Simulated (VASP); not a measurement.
# LuCd (Pm-3m) in VASP: single point with PBEsol

Aim: the single point of LuCd with PBEsol.

All numbers are computed with VASP 6.6.1; they aren't measurements. Logs are shortened: lines on timing, memory, paths and dates and some standing lists are left out, and cuts for length are marked.

### 1 Starting point

Symmetry: Pm-3m, No. 221, cubic system. The conventional cell has a = 3.641 Å, b = 3.641 Å, c = 3.641 Å, α = 90.00°, β = 90.00°, γ = 90.00°. Lu (site symmetry m-3m) is surrounded by 8 Cd at 3.15 Å. Around Cd (site symmetry m-3m) lie 8 Lu at 3.15 Å.

The cell comes from a database or a generator and needn't be the stable form of this composition.

### 2 Single point, PBEsol

INCAR reads:

```
ALGO = Normal ; EDIFF = 1E-7
ENCUT = 520 ; GGA = PS
ISIF = 2 ; ISMEAR = -1
LASPH = True ; LCHARG = True
LELF = True ; LREAL = False
LVHAR = True ; LWAVE = False
NBANDS = 26 ; NELM = 100
PREC = Accurate ; SIGMA = 0.15
```

KPOINTS reads:

```
k-points
0
Gamma
  6 6 6
```

POSCAR reads:

```
LuCd
1.0
    3.6409900000      0.0000000000      0.0000000000
    0.0000000000      3.6409900000      0.0000000000
    0.0000000000      0.0000000000      3.6409900000
Lu Cd
1 1
Direct
    0.5000000000      0.5000000000      0.5000000000
    0.0000000000      0.0000000000      0.0000000000
```

Potentials or basis: VASP PAW PBE potentials, release 64 (Lu, Cd).

Command:

```console
$ cat potpaw_PBE.64/Lu/POTCAR potpaw_PBE.64/Cd/POTCAR > POTCAR
$ mpirun -np 1 vasp_std > vasp.out
```

OUTCAR:

```text
EDIFF = 1E-7
   ENCUT = 520
   GGA = PS
   ISIF = 2
   ISMEAR = -1
   LASPH = True
   LREAL = False
   NELM = 100
   PREC = Accurate

 ion  position               nearest neighbor table
   1  0.500  0.500  0.500-   2 3.15   2 3.15   2 3.15   2 3.15   2 3.15   2 3.15   2 3.15   2 3.15

   2  0.000  0.000  0.000-   1 3.15   1 3.15   1 3.15   1 3.15   1 3.15   1 3.15   1 3.15   1 3.15

  LATTYP: Found a simple cubic cell.
 ALAT       =     3.6409900000

  Lattice vectors:

 A1 = (   3.6409900000,   0.0000000000,   0.0000000000)
 A2 = (   0.0000000000,   3.6409900000,   0.0000000000)
 A3 = (   0.0000000000,   0.0000000000,   3.6409900000)

Analysis of symmetry for initial positions (statically):
=====================================================================
 Subroutine PRICEL returns:
 Original cell was already a primitive cell.

 Routine SETGRP: Setting up the symmetry group for a
 simple cubic supercell.

 Subroutine GETGRP returns: Found 48 space group operations
 (whereof 48 operations were pure point group operations)
 out of a pool of 48 trial point group operations.

The static configuration has the point symmetry O_h .

Analysis of symmetry for dynamics (positions and initial velocities):
=====================================================================
 Subroutine PRICEL returns:
 Original cell was already a primitive cell.

 Routine SETGRP: Setting up the symmetry group for a
 simple cubic supercell.

 Subroutine GETGRP returns: Found 48 space group operations
 (whereof 48 operations were pure point group operations)
 out of a pool of 48 trial point group operations.

The dynamic configuration has the point symmetry O_h .

 Subroutine INISYM returns: Found 48 space group operations
 (whereof 48 operations are pure point group operations),
 and found     1 'primitive' translations

----------------------------------------------------------------------------------------

                                     Primitive cell

  volume of cell :      48.2679

  direct lattice vectors                    reciprocal lattice vectors
     3.640990000  0.000000000  0.000000000     0.274650576  0.000000000  0.000000000
     0.000000000  3.640990000  0.000000000     0.000000000  0.274650576  0.000000000
     0.000000000  0.000000000  3.640990000     0.000000000  0.000000000  0.274650576

  length of vectors
     3.640990000  3.640990000  3.640990000     0.274650576  0.274650576  0.274650576

  position of ions in fractional coordinates (direct lattice)
     0.500000000  0.500000000  0.500000000
     0.000000000  0.000000000  0.000000000

  ion indices of the primitive-cell ions
   primitive index   ion index
                 1           1
                 2           2

----------------------------------------------------------------------------------------

 KPOINTS: k-points

Automatic generation of k-mesh.
 Grid dimensions read from file:
 generate k-points for:    6    6    6

 Generating k-lattice:

  Cartesian coordinates                     Fractional coordinates (reciprocal lattice)
     0.045775096  0.000000000  0.000000000     0.166666667  0.000000000  0.000000000
     0.000000000  0.045775096  0.000000000     0.000000000  0.166666667  0.000000000
     0.000000000  0.000000000  0.045775096     0.000000000  0.000000000  0.166666667

  Length of vectors
     0.045775096  0.045775096  0.045775096

  Shift w.r.t. Gamma in fractional coordinates (k-lattice)
     0.000000000  0.000000000  0.000000000

 Subroutine IBZKPT returns following result:
 ===========================================

 Found     20 irreducible k-points:

 Following reciprocal coordinates:
            Coordinates               Weight
  0.000000  0.000000  0.000000      1.000000
  0.166667  0.000000  0.000000      6.000000
  0.333333  0.000000  0.000000      6.000000
  0.500000  0.000000  0.000000      3.000000
  0.166667  0.166667  0.000000     12.000000
  0.333333  0.166667  0.000000     24.000000
[... 12 lines left out ...]
  0.500000  0.500000  0.333333      6.000000
  0.500000  0.500000  0.500000      1.000000
   k-points           NKPTS =     20   k-points in BZ     NKDIM =     20   number of bands    NBANDS=     26
   number of dos      NEDOS =    301   number of ions     NIONS =      2
   total plane-waves  NPLWV =  21952
   dimension x,y,z NGX =    28 NGY =   28 NGZ =   28
   dimension x,y,z NGXF=    56 NGYF=   56 NGZF=   56
   ions per type =               1   1
   NGX,Y,Z   is equivalent  to a cutoff of  12.78, 12.78, 12.78 a.u.
   NGXF,Y,Z  is equivalent  to a cutoff of  25.57, 25.57, 25.57 a.u.
 SYSTEM =  unknown system
   PREC   = accura    normal or accurate (medium, high low for compatibility)
   ISTART =      0    job   : 0-new  1-cont  2-samecut
   ICHARG =      2    charge: 1-file 2-atom 10-const
   ISPIN  =      1    spin polarized calculation?
   LNONCOLLINEAR =      F non collinear calculations
   LSORBIT =      F    spin-orbit coupling
   LASPH  =      T    aspherical Exc in radial PAW
   ENCUT  =  520.0 eV  38.22 Ry    6.18 a.u.   6.77  6.77  6.77*2*pi/ulx,y,z
   NELM   =    100;   NELMIN=  2; NELMDL= -5     # of ELM steps
   EDIFF  = 0.1E-06   stopping-criterion for ELM
   LREAL  =      F    real-space projection
   EDIFFG = 0.1E-05   stopping-criterion for IOM
   NSW    =      0    number of steps for IOM
   IBRION =     -1    ionic relax: 0-MD 1-quasi-New 2-CG
   NFREE  =      0    steps in history (QN), initial steepest desc. (CG)
   ISIF   =      2    stress and relaxation
   ISYM   =      2    0-nonsym 1-usesym 2-fastsym
   POTIM  = 0.5000    time-step for ionic-motion
   TEBEG  =    0.0;   TEEND  =   0.0 temperature during run
   PSTRESS=    0.0 pullay stress
   NELECT =      37.0000    total number of electrons
   NUPDOWN=      -1.0000    fix difference up-down
   EMIN   =  10.00;   EMAX   =-10.00  energy-range for DOS
   EFERMI =   0.00;   METHOD = LEGACY
   ISMEAR =    -1;   SIGMA  =   0.15  broadening in eV -4-tet -1-fermi 0-gaus
   EFERMI_NEDOS =   21; number of points for ismear=-14 and -15
   IALGO  =     38    algorithm
   IMIX   =      4    mixing-type and parameters
     AMIX     =   0.40;   BMIX     =  1.00
     AMIX_MAG =   1.60;   BMIX_MAG =  1.00
  volume/ion in A,a.u.               =      24.13       162.86
  Fermi-wavevector in a.u.,A,eV,Ry     =   1.498267  2.831314 30.542418  2.244804
  Thomas-Fermi vector in A             =   2.610048
   LORBIT       =      0    0 simple, 1 ext, 2 COOP (PROOUT), +10 PAW based schemes
   GGA     = PS    functional components
   LHFCALC =     F    Hartree Fock is set to
   AEXX    =    0.0000 exact exchange contribution
   IVDW    =     0    specifies the selected vdW correction
   LEPSILON=     F    determine dielectric tensor
   LRPA    =     F    only Hartree local field effects (RPA)
 non-spin polarized calculation
  energy-cutoff  :      520.00
  volume of cell :       48.27
 maximum number of plane-waves:      1328
 NGX is ok and might be reduce to    28
   NGX = 13   NGY = 13   NGZ = 13

 number of electron      36.9999999 magnetization

 Free energy of the ion-electron system (eV)
  ---------------------------------------------------
  ext. energy  EPLUGINS =         0.00000000
  ---------------------------------------------------
  free energy    TOTEN  =        -6.82756571 eV

  energy without entropy =       -6.72038532  energy(sigma->0) =       -6.77397551

 E-fermi :   2.7080     XC(G=0): -11.2236

 val. band max:        2.7064785208   @ k =   0.1667   0.1667   0.0000
 cond. band min:       2.7921352972   @ k =   0.1667   0.1667   0.1667
 fundamental gap:      0.0856567763
 Fermi energy:         2.7079523834

 k-point     1 :       0.0000    0.0000    0.0000
  band No.  band energies     occupation
      1     -53.9817      2.00000
      2     -24.5660      2.00000
      3     -24.5660      2.00000
      4     -24.5660      2.00000
      5      -6.1724      2.00000
      6      -6.1724      2.00000
[... 18 lines left out ...]
     25       7.2731      0.00000
     26      10.9144      0.00000

 k-point     2 :       0.1667    0.0000    0.0000
  band No.  band energies     occupation
      1     -53.9805      2.00000
      2     -24.6079      2.00000
      3     -24.5629      2.00000
      4     -24.5629      2.00000
      5      -6.1535      2.00000
      6      -6.0891      2.00000
[... 18 lines left out ...]
     25       9.0751      0.00000
     26      12.2283      0.00000

 k-point     3 :       0.3333    0.0000    0.0000
  band No.  band energies     occupation
      1     -53.9781      2.00000
      2     -24.6906      2.00000
      3     -24.5567      2.00000
      4     -24.5567      2.00000
      5      -6.1152      2.00000
      6      -5.9283      2.00000
[... 18 lines left out ...]
     25      11.1934      0.00000
     26      11.8674      0.00000

 k-point     4 :       0.5000    0.0000    0.0000
  band No.  band energies     occupation
      1     -53.9769      2.00000
      2     -24.7313      2.00000
      3     -24.5536      2.00000
      4     -24.5536      2.00000
      5      -6.0959      2.00000
      6      -5.9199      2.00000
[... 18 lines left out ...]
     25      12.0906      0.00000
     26      13.0650      0.00000
[... 380 lines left out ...]
      1     -53.9700      2.00000
      2     -24.7011      2.00000
      3     -24.6587      2.00000
      4     -24.6584      2.00000
      5      -6.1085      2.00000
      6      -6.0297      2.00000
[... 18 lines left out ...]
     25      10.5001      0.00000
     26      10.7469      0.00000

 k-point    19 :       0.5000    0.5000    0.3333
  band No.  band energies     occupation
      1     -53.9688      2.00000
      2     -24.6967      2.00000
      3     -24.6967      2.00000
      4     -24.6547      2.00000
      5      -6.1017      2.00000
      6      -6.0395      2.00000
[... 18 lines left out ...]
     25       8.5675      0.00000
     26      11.5493      0.00000

 k-point    20 :       0.5000    0.5000    0.5000
  band No.  band energies     occupation
      1     -53.9676      2.00000
      2     -24.6930      2.00000
      3     -24.6930      2.00000
      4     -24.6930      2.00000
      5      -6.0578      2.00000
      6      -6.0578      2.00000
[... 18 lines left out ...]
     25       8.4367      0.00000
     26       8.7243      0.00000

------------------------ aborting loop because EDIFF is reached ----------------------------------------

  FORCE on cell =-STRESS in cart. coord.  units (eV):
  Direction    XX          YY          ZZ          XY          YZ          ZX
  --------------------------------------------------------------------------------------
  -------------------------------------------------------------------------------------
  Total       -0.5097243     -0.5097243     -0.5097243     -0.0000000     -0.0000000      0.0000000
  in kB      -16.9194972    -16.9194972    -16.9194972     -0.0000000     -0.0000000      0.0000000
  external PRESSURE =     -16.9194972 kB  Pullay stress =       0.0000000 kB

 VOLUME and BASIS-vectors are now :
 -----------------------------------------------------------------------------
  energy-cutoff  :      520.00
  volume of cell :       48.27
      direct lattice vectors                 reciprocal lattice vectors
     3.640990000  0.000000000  0.000000000     0.274650576  0.000000000  0.000000000
     0.000000000  3.640990000  0.000000000     0.000000000  0.274650576  0.000000000
     0.000000000  0.000000000  3.640990000     0.000000000  0.000000000  0.274650576

 POSITION                                       TOTAL-FORCE (eV/Angst)
 -----------------------------------------------------------------------------------
      1.82049      1.82049      1.82049         0.000000      0.000000      0.000000
      0.00000      0.00000      0.00000         0.000000      0.000000      0.000000
 -----------------------------------------------------------------------------------
    total drift:                                0.000000      0.000000      0.000000

  FREE ENERGIE OF THE ION-ELECTRON SYSTEM (eV)
  ---------------------------------------------------
  free  energy   TOTEN  =        -6.8275657129 eV

  energy  without entropy=       -6.7203853165  energy(sigma->0) =       -6.77397551
```

Run time: 12 s. Hardware: 1 thread of Intel Xeon 6975P-C (Granite Rapids), shared host; peak memory 0.18 GiB.

What came out:

```
Free energy            : -6.8276 eV
Pressure               : -1.7 GPa
Band gap on the k mesh : none (metal or under the smearing width)
```

Caveat: the PAW data sets were made with another functional, which shifts forces and pressure a little.
